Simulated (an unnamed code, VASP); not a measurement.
# IrO2: VASP beside the unnamed code, part 2 of 2

One calculation is typed for both programs; each brings its own data sets and cutoff. How far apart do they land? The cell is taken from a series of VASP runs on this material, whose earlier steps may have relaxed, scaled or displaced it; both programs get it as it stands.

VASP 6.6.1 and the unnamed code.

So far: The structure; VASP: relaxation of cell and atoms, PBEsol with D3(BJ).

## (3) the unnamed code: relaxation of cell and atoms, PBEsol with D3(BJ)

Level of this step: the unnamed code beside VASP: Kohn-Sham DFT, plane waves, PBEsol with D3(BJ) (unnamed code).

The unnamed code runs on its default PAW (the set named soft_2) files.

The same cell, functional, mesh and smearing now go to the unnamed code, which takes its cutoff from its data sets.

Contents of input.yaml:

```yaml
crystal:
  lattice:
    - [4.4652872718, 0.0, 0.0]
    - [0.0, 4.4652872718, 0.0]
    - [0.0, 0.0, 3.1578583612]
  atoms:
    - { symbol: Ir, position: [0.5, 0.5, 0.5] }
    - { symbol: Ir, position: [0.0, 0.0, 0.0] }
    - { symbol: O, position: [0.8089821916, 0.1910178084, 0.5] }
    - { symbol: O, position: [0.6910178084, 0.6910178084, 0.0] }
    - { symbol: O, position: [0.1910178084, 0.8089821916, 0.5] }
    - { symbol: O, position: [0.3089821916, 0.3089821916, 0.0] }
hamiltonian:
  xc: pbesol
  pseudopotentials: { kind: paw }
  dispersion: d3bj
kpoints:
  mp_grid: { grid: [8, 8, 10] }
scf:
  occupations: { method: methfessel_paxton, width: 0.15 }
relax:
  f_tol: 0.01
  max_steps: 60
  cell: { stress_tol: 0.05 }
output:
  forces: true
  stress: true
```

The run is started by

```bash
> dft run input.yaml --threads 4 --pin off --max-ram 9216MiB --backend cpu --events-out ev --progress --plain --runs-dir out
```

Numbers of over 12 decimals in the logs are rounded to 6 here.

Log:

```text
Engine: dft, x86_64-unknown-linux-gnu
Pseudopotentials: kind: paw
Pseudopotential: Ir, paw, valence charge 17, recommended cutoff 420 eV (normal), Ir.paw
Pseudopotential: O, paw, valence charge 6, recommended cutoff 420 eV (normal), O.paw
Functional definition: PBEsol
  exchange = pbesol_x
  correlation = pbesol_c
Crystal: 6 atoms, lattice volume = 62.964 Å³
Basis set: ecut = 420 eV, 1243 PW (Γ), exchange–correlation on 60×60×48 points (8 copies of the dense FFT grid, shifted against one another)
Bands: 35, of which v1, the nominal top of the filled ones, is band 29 counted from 1 (28 counted from 0)
Symmetry: 16 space group operations
Space group: P42/mnm (ITA 136), of the structure as read, at distance tolerance 4.0e-5 Å
k-points: 90 of 640
Non-local potential: Ir, projectors of the file, l = 0: 3, l = 1: 2, l = 2: 2, l = 3: 1
Non-local potential: O, projectors of the file, l = 0: 2, l = 1: 2, l = 2: 1
PAW form: soft (Blöchl's): semilocal exchange-correlation on the pseudo side does not see the compensation charge
PAW frozen core: Ir, regenerated for the run's functional, and the local potential with it (the file was generated under x = pbe(κ = 0.804, μ = 0.219515), c = pbe(β = 0.066725))
PAW frozen core: O, regenerated for the run's functional, and the local potential with it (the file was generated under x = pbe(κ = 0.804, μ = 0.219515), c = pbe(β = 0.066725))
PAW one-centre angular grid: Ir, 590 points (default); XC on 64 Gauss nodes
PAW one-centre angular grid: O, 110 points (default); XC on 64 Gauss nodes
Initial density: superposition of atomic densities (neutral atoms: chi_scale 0, normalization atom), corrected by the library's trained network
Initial wavefunctions: pseudopotential atomic-orbital guess
Functional: x = pbesol(κ = 0.804, μ = 0.123457), c = pbesol(β = 0.046)
SCF iter   1: F=—  HF=-25837.829715 eV  |F-HF|=—  |Δ(HF+E_count)|=         —  Δρ=1.95e-2  dr2=1.86e-1  ethr=1.77e-3  ⟨swp⟩=5.2  Hψ=11775  notcnv=0
preconditioner: auto → LDOS  [metal: Δε(μ)=0.037 eV  Ē_g=11.179 eV  σ=0.150 eV  W_gap=0.21  n_scr=18 (ndim 8)  ℏωp=30.3 eV  f_vac=0.027  D(μ)=2.47/eV (n_scr^D=18)  β→1.0]
SCF iter   2: F=—  HF=-25837.796757 eV  |F-HF|=—  |Δ(HF+E_count)|=   3.30e-2  S|Δr|=    0.00e0  Δρ=1.17e-2  dr2=3.36e-2  ethr=3.20e-4  ⟨swp⟩=2.0  Hψ=6173  notcnv=0  defer=93
SCF iter   3: F=—  HF=-25837.786868 eV  |F-HF|=—  |Δ(HF+E_count)|=   9.89e-3  S|Δr|=    0.00e0  Δρ=3.07e-3  dr2=4.53e-3  ethr=5.79e-5  ⟨swp⟩=2.0  Hψ=4924  notcnv=0  defer=93
SCF iter   4: F=—  HF=-25837.786015 eV  |F-HF|=—  |Δ(HF+E_count)|=   8.52e-4  S|Δr|=    0.00e0  Δρ=5.91e-4  dr2=1.82e-4  ethr=7.81e-6  ⟨swp⟩=2.4  Hψ=4570  notcnv=0  defer=93
SCF iter   5: F=—  HF=-25837.785969 eV  |F-HF|=—  |Δ(HF+E_count)|=   4.62e-5  S|Δr|=    0.00e0  Δρ=9.56e-5  dr2=2.99e-6  ethr=3.13e-7  ⟨swp⟩=2.1  Hψ=4672  notcnv=0  defer=93
SCF iter   6: F=—  HF=-25837.785964 eV  |F-HF|=—  |Δ(HF+E_count)|=   5.70e-6  S|Δr|=    0.00e0  Δρ=1.54e-5  dr2=5.67e-8  ethr=1.72e-10  ⟨swp⟩=3.2  Hψ=13821  notcnv=0
SCF iter   7: F=-25837.785964 eV  HF=-25837.785964 eV  |F-HF|=3.02e-10  |Δ(HF+E_count)|=   2.60e-8  S|Δr|=    0.00e0  Δρ=2.70e-6  dr2=3.11e-9  ethr=9.77e-11  ⟨swp⟩=2.0  Hψ=10901  notcnv=0
SCF 1 converged in 7 iterations: F = -25837.785964 eV  dr2 = 3.11e-9
  greatest PAW one-centre occupation: 1.000 electrons in one spin orbital (limit 2), on the Ir atom at site 1 (counted from 0), in its partial waves of l = 0
relax step   1: F+E_penalty+E_count = -25837.78596367 eV  Δ(F+E_penalty+E_count) = +0.000e0 eV  max|allowed force component| = 1.956e-3 eV/Å  Δτ_max = 0.0000 Å  P = -3.032 GPa  Ω = 62.964 Å³  (7 SCF iters, dr2 threshold 1.00e-7 eV, accepted)
[...]
relax step   2: F+E_penalty+E_count = -25837.79465596 eV  Δ(F+E_penalty+E_count) = -8.692e-3 eV  max|allowed force component| = 2.053e-3 eV/Å  Δτ_max = 0.0008 Å  P = -0.037 GPa  Ω = 62.382 Å³  energy of the carried Pulay correction = +2.992e-3 eV  (4 SCF iters, dr2 threshold 6.00e-7 eV, accepted)
[...]
relax step   3: F+E_penalty+E_count = -25837.79476592 eV  Δ(F+E_penalty+E_count) = -1.100e-4 eV  max|allowed force component| = 4.182e-4 eV/Å  Δτ_max = 0.0004 Å  P = +0.004 GPa  Ω = 62.366 Å³  energy of the carried Pulay correction = +3.085e-3 eV  (4 SCF iters, dr2 threshold 2.32e-8 eV, accepted)
[...]
relax step   4: F+E_penalty+E_count = -25837.79177445 eV  Δ(F+E_penalty+E_count) = +2.991e-3 eV  max|allowed force component| = 3.436e-4 eV/Å  Δτ_max = 0.0000 Å  P = -0.076 GPa  Ω = 62.366 Å³  stress off target by 9.70e-2 GPa  SCF on the basis re-selected at this cell (its energy is not comparable with the rows above)  (6 SCF iters)
[...]
relax step   5: F+E_penalty+E_count = -25837.79185289 eV  Δ(F+E_penalty+E_count) = -7.844e-5 eV  max|allowed force component| = 9.369e-5 eV/Å  Δτ_max = 0.0000 Å  P = +0.000 GPa  Ω = 62.352 Å³  energy of the carried Pulay correction = +7.481e-5 eV  (3 SCF iters, dr2 threshold 2.35e-8 eV, accepted)
[...]
relax step   6: F+E_penalty+E_count = -25837.79177667 eV  Δ(F+E_penalty+E_count) = +7.622e-5 eV  max|allowed force component| = 9.414e-5 eV/Å  Δτ_max = 0.0000 Å  P = -0.001 GPa  Ω = 62.352 Å³  stress off target by 1.26e-3 GPa  SCF on the basis re-selected at this cell (its energy is not comparable with the rows above)  (4 SCF iters)
basis re-selected at this cell: Δ(F+E_penalty+E_count) = +7.622e-5 eV, ΔP = -0.001 GPa vs the last step (what re-selecting the basis moved, of the pressure what is left beyond the Pulay correction that the steps carried, after the strain that the cell walked since its last selection, with what the two solves' SCF thresholds leave and, on support functions, any second-order correction that the steps lacked; it is no m [...]
SCF converged after 4 iterations
Stability not checked: this state was not tested for a lower state beside it, because cold or Methfessel-Paxton smearing, or corrected tetrahedra, fill the levels in a way that the test cannot read (fill_not_monotonic; see scf.lower_state_search)
Free energy (F): -25837.791777 eV
Harris-Foulkes:  -25837.791777 eV  (|F-HF|=1.82e-11)
Internal energy: -25837.793957 eV  (E = F + TS)
E sigma→0 (E₀):  -25837.792322 eV
Entropy (-TS):   0.002180 eV (0.363 meV/atom)
Fermi energy:    14.974035 eV
--- Per-component energies (eV) ---
  E_band       = -438.929283
  E_kinetic    = 1942.204437
  E_local      = -4381.054952  (includes V_loc(G=0)·N_el)
  E_nonlocal   = 346.915455
  E_hartree    = 1615.197326
  E_xc         = -819.130328
  E_vxc        = -966.542999  (∫ρ·V_xc dr)
  E_paw        = -18786.600252  (= ΣΔE_a)
  E_vpaw       = -610.855857  (= ΣTr[D̂ρ^β])
  E_aug_tail   = 0.010093  (compensation charges beyond the density's cutoff)
  E_ewald      = -5754.724160
  E_disp       = -1.283298  (pairwise vdW)
  E_core_change = 0.671721  (= ΣΔE_core)
  E_smearing   = 0.002180  (= −TS)
  E_closure    = -0.000000  (closes the sum)
  Σ components = -25837.791777   (vs F -25837.791777, Δ=0.00e0)
--- Forces (eV/Å), atoms counted from 1 ---
  atom   1  Ir    -0.00000000    -0.00000000     0.00000000
  atom   2  Ir     0.00000000     0.00000000    -0.00000000
  atom   3  O     -0.00009414     0.00009414    -0.00000000
  atom   4  O      0.00009414     0.00009414    -0.00000000
  atom   5  O      0.00009414    -0.00009414     0.00000000
  atom   6  O     -0.00009414    -0.00009414     0.00000000
  max |Σ_I F_I| component: 6.94e-18 eV/Å
--- Stress (GPa, compression-positive) ---
       -0.001260      -0.000000       0.000000
       -0.000000      -0.001260      -0.000000
        0.000000      -0.000000       0.000977
  P = ⅓ Tr σ = -0.0005 GPa (-0.005 kbar)
--- Relaxed structure (4 steps of the walk, 4 accepted, 2 SCFs on fresh bases) ---
  F+E_penalty+E_count = -25837.79177667 eV   max|allowed force component| = 9.414e-5 eV/Å   (the final SCF, on the basis selected at the relaxed cell)
  cell:  # Å, volume = 62.3518 Å³
    - [4.451083, 0, 0.0]
    - [0, 4.451083, 0.0]
    - [0.0, 0.0, 3.147152]
  atoms:
    - { symbol: Ir, position: [0.5, 0.5, 0.500000] }
    - { symbol: Ir, position: [0, 0, 0.0] }
    - { symbol: O, position: [0.808914, 0.191086, 0.500000] }
    - { symbol: O, position: [0.691086, 0.691086, 0.0] }
    - { symbol: O, position: [0.191086, 0.808914, 0.500000] }
    - { symbol: O, position: [0.308914, 0.308914, 0.0] }
```

Elapsed: 6.7 s, on 4 threads of Intel Xeon 6975P-C (Granite Rapids), shared host; peak memory 0.53 GiB.

## (4) Side by side

Known differences besides the potentials themselves: both relaxations stop at a tolerance, which leaves soft axes loose, and VASP keeps its plane-wave basis; the data sets hold 58 valence electrons in the unnamed code (default PAW (the set named soft_2) files) and 42 in VASP; the cutoff is 420 eV in the unnamed code and 520 eV in VASP; the unnamed code makes its cores anew for this functional, VASP keeps those of its PBE data sets; the unnamed code adds a Pulay correction to the stress that steers its cell, VASP none. Total energies have different zeros and are not compared.

The two programs side by side:

```csv
quantity,unnamed code,VASP,difference
volume (Å³),62.35,62.95,-0.95 %
"edge a after relaxation, in the typed setting (Å)",4.451,4.465,-0.31 %
"edge c after relaxation, in the typed setting (Å)",3.147,3.158,-0.34 %
```

The walks stopped with 0.00 GPa left in the unnamed code and 0.03 GPa in VASP; each walk ends within a tolerance, so the volume difference is uncertain by about these residues over the bulk modulus, most in soft cells.

## (5) the unnamed code: relaxation of cell and atoms, PBEsol, spin-orbit coupling

The relaxed volume is the usual yardstick between codes: its relative difference is about their pressure difference at one cell divided by the bulk modulus. The cell compared in this pair holds 64.00 Å³, against 62.96 Å³ for the pair before.

The cell is taken from a series of VASP runs on this material, whose earlier steps may have relaxed, scaled or displaced it; both programs get it as it stands.

input.yaml, the sections that differ from step 3:

```yaml
crystal:
  lattice:
    - [4.4961415696, 0.0, 0.0]
    - [0.0, 4.4961415696, 0.0]
    - [0.0, 0.0, 3.1658380872]
  atoms:
    - { symbol: Ir, position: [0.5, 0.5, 0.5] }
    - { symbol: Ir, position: [0.0, 0.0, 0.0] }
    - { symbol: O, position: [0.8085416948, 0.1914583052, 0.5] }
    - { symbol: O, position: [0.6914583052, 0.6914583052, 0.0] }
    - { symbol: O, position: [0.1914583052, 0.8085416948, 0.5] }
    - { symbol: O, position: [0.3085416948, 0.3085416948, 0.0] }
hamiltonian:
  xc: pbesol
  pseudopotentials: { kind: paw_fr }
magnetization:
  noncollinear: true
  spin_orbit: true
kpoints:
  mp_grid: { grid: [6, 6, 8] }
# scf, relax, output: as in step 3
```

Log:

```text
[...]
non-collinear run that drives no moment, with spin-orbit: no starting moment large enough to seed its density (crystal.atoms[].spin), no starting occupations that ask for one, no magnetisation constraint and no magnetic field, so the semilocal B_xc is pinned to zero
Crystal: 6 atoms, lattice volume = 63.998 Å³
[...]
cell:  # Å, volume = 63.3851 Å³
    - [4.482034, 0, 0]
    - [0, 4.482034, 0]
    - [0, 0, 3.155273]
  atoms:
    - { symbol: Ir, position: [0.5, 0.5, 0.5] }
    - { symbol: Ir, position: [0, 0, 0] }
    - { symbol: O, position: [0.808447, 0.191553, 0.5] }
    - { symbol: O, position: [0.691553, 0.691553, 0] }
    - { symbol: O, position: [0.191553, 0.808447, 0.5] }
    - { symbol: O, position: [0.308447, 0.308447, 0] }
[key lines of the parts left out:]
SCF converged after 4 iterations
Magnetization: |M| = 0.0000 μB,  M = (+0.0000, +0.0000, +0.0000) μB
Free energy (F): -25899.212285 eV
Fermi energy:    14.633066 eV
P = ⅓ Tr σ = -0.0011 GPa (-0.011 kbar)
```

Elapsed: 27 s, on 4 threads; peak memory 0.86 GiB; 1.7 min of CPU time.

## (6) VASP: relaxation of cell and atoms, PBEsol, spin-orbit coupling

The same cell, functional, mesh and smearing now go to VASP, with its own data sets and cutoff.

Contents of INCAR:

```
SYSTEM = IrO2
PREC = Accurate
ENCUT = 520
EDIFF = 1E-06
NELM = 100
ISMEAR = 1
SIGMA = 0.15
LREAL = .FALSE.
ALGO = Normal
GGA = PS
LNONCOLLINEAR = .TRUE.
MAGMOM = 0 0 0 0 0 0 0 0 0 0 0 0 0 0 0 0 0 0
NBANDS = 54
GGA_COMPAT = .FALSE.
LASPH = .TRUE.
LSORBIT = .TRUE.
LMAXMIX = 4
LORBIT = 11
LWAVE = .FALSE.
LCHARG = .FALSE.
KPAR = 8
IBRION = 2
NSW = 50
ISIF = 3
EDIFFG = -0.006
```

Contents of POSCAR:

```
IrO2
1.0
    4.4961415696      0.0000000000      0.0000000000
    0.0000000000      4.4961415696      0.0000000000
    0.0000000000      0.0000000000      3.1658380872
Ir O
2 4
Direct
    0.5000000000      0.5000000000      0.5000000000
    0.0000000000      0.0000000000      0.0000000000
    0.8085416948      0.1914583052      0.5000000000
    0.6914583052      0.6914583052      0.0000000000
    0.1914583052      0.8085416948      0.5000000000
    0.3085416948      0.3085416948      0.0000000000
```

Contents of KPOINTS:

```
Automatic mesh
0
Gamma
6 6 8
0 0 0
```

PAW data sets: Ir and O (PBE family, release 64).

The run is started by

```bash
> mpirun -np 8 vasp_ncl
```

Log:

```text
[banner, memory and clock lines left out]
running    8 mpi-ranks, on    1 nodes
[...]
[... a notice as in an earlier step ...]

 [... a notice as in an earlier step ...]

 LDA part: xc-table for (Slater+PW92), standard interpolation
 POSCAR, INCAR and KPOINTS ok, starting setup
[...]
entering main loop
       N       E                     dE             d eps       ncg     rms          rms(c)
DAV:   1     0.487994600980E+03    0.48799E+03   -0.20607E+04  5408   0.156E+03
DAV:   2     0.670509442689E+01   -0.48129E+03   -0.45869E+03  5502   0.456E+02
DAV:   3    -0.513227532096E+02   -0.58028E+02   -0.55361E+02  7000   0.167E+02
DAV:   4    -0.538699229208E+02   -0.25472E+01   -0.25207E+01  6634   0.351E+01
[...]
DAV:  13    -0.465417478277E+02   -0.51122E-05   -0.29407E-05  7184   0.448E-02    0.562E-02
DAV:  14    -0.465417415406E+02    0.62871E-05   -0.19235E-05  6890   0.410E-02    0.141E-02
DAV:  15    -0.465417412807E+02    0.25984E-06   -0.90993E-07  3580   0.741E-03
   1 F= -.46541741E+02 E0= -.46540883E+02  d E =-.465417E+02  mag=    -0.0000     0.0000    -0.0000
[...]
reached required accuracy - stopping structural energy minimisation
```

Parts of OUTCAR (step 6):

```text
  Total       -0.0246308     -0.0246308      0.0073106      0.0000000      0.0000000      0.0000000
  in kB       -0.6166245     -0.6166245      0.1830185      0.0000000      0.0000000      0.0000000
  external PRESSURE =      -0.3500768 kB  Pullay stress =       0.0000000 kB

 POSITION                                       TOTAL-FORCE (eV/Angst)
 -----------------------------------------------------------------------------------
      2.24807      2.24807      1.58292        -0.000000      0.000000     -0.000000
      0.00000      0.00000      0.00000        -0.000000      0.000000     -0.000000
      3.63532      0.86082      1.58292        -0.004114      0.004114      0.000000
      3.10889      3.10889      0.00000         0.004114      0.004114     -0.000000
      0.86082      3.63532      1.58292         0.004114     -0.004114     -0.000000
      1.38725      1.38725      0.00000        -0.004114     -0.004114      0.000000
 -----------------------------------------------------------------------------------
    total drift:                                0.000000     -0.000000      0.000000

  FREE ENERGIE OF THE ION-ELECTRON SYSTEM (eV)
  ---------------------------------------------------
  free  energy   TOTEN  =       -46.5417412807 eV

  energy  without entropy=      -46.5391665270  energy(sigma->0) =      -46.54088303

 magnetization (x)
# of ion       s       p       d       tot
------------------------------------------
    1        0.000   0.000   0.000   0.000
    2        0.000   0.000   0.000   0.000
    3        0.000   0.000   0.000   0.000
    4        0.000   0.000   0.000   0.000
    5        0.000   0.000   0.000   0.000
    6        0.000   0.000   0.000   0.000
--------------------------------------------------
tot          0.000   0.000   0.000   0.000

 magnetization (y)
# of ion       s       p       d       tot
------------------------------------------
    1        0.000   0.000   0.000   0.000
    2        0.000   0.000   0.000   0.000
    3        0.000   0.000   0.000   0.000
    4        0.000   0.000   0.000   0.000
    5        0.000   0.000   0.000   0.000
    6        0.000   0.000   0.000   0.000
--------------------------------------------------
tot          0.000   0.000   0.000   0.000

 magnetization (z)
# of ion       s       p       d       tot
------------------------------------------
    1        0.000   0.000   0.000   0.000
    2       -0.000   0.000  -0.000  -0.000
    3        0.000   0.000   0.000   0.000
    4        0.000   0.000   0.000   0.000
    5        0.000   0.000   0.000   0.000
    6        0.000   0.000   0.000   0.000
--------------------------------------------------
tot         -0.000   0.000  -0.000   0.000

[... 1 part as in an earlier step ...]

[... 3 further parts left out ...]
[key lines of the parts left out:]
E-fermi :   6.1079
```

## (7) Side by side

What differs besides the data sets and the points named for the pairs above, as far as they apply: spin-orbit coupling enters by fully relativistic files in the unnamed code and inside the spheres in VASP; the data sets hold 58 valence electrons in the unnamed code (fully relativistic PAW (standard-fr) files) and 42 in VASP. Total energies have different zeros and are not compared.

The two programs side by side:

```csv
quantity,unnamed code,VASP,difference
volume (Å³),63.39,64.00,-0.96 %
"edge a after relaxation, in the typed setting (Å)",4.482,4.496,-0.31 %
"edge c after relaxation, in the typed setting (Å)",3.155,3.166,-0.33 %
```

The walks stopped with 0.00 GPa left in the unnamed code and -0.04 GPa in VASP; each walk ends within a tolerance, so the volume difference is uncertain by about these residues over the bulk modulus, most in soft cells.

## (8) Results

* difference in volume (relaxation of cell and atoms, PBEsol with D3(BJ)): -0.95 %
* difference in volume (relaxation of cell and atoms, PBEsol, spin-orbit coupling): -0.96 %

What this shows: The difference in volume is -0.96 % (relaxation of cell and atoms, PBEsol, spin-orbit coupling), within the 1.2 % picked in this series as the mark of a large difference, as far as the stopping tolerances let one tell. How closely two codes agree says nothing of how well the functional describes the real material.

[Lines on the potential files, build, host, timing and source positions are cut from VASP's logs without a mark.]

[Logs are printed without paths, hosts, clocks, repeated set-up lines and the standing remarks that a program may print on its own settings, such as how far it seeks lower states.]

[Hosts, paths, dates, database ids (printed as entryN), source tags and the programs' standing remarks are cut or masked in the printed files.]
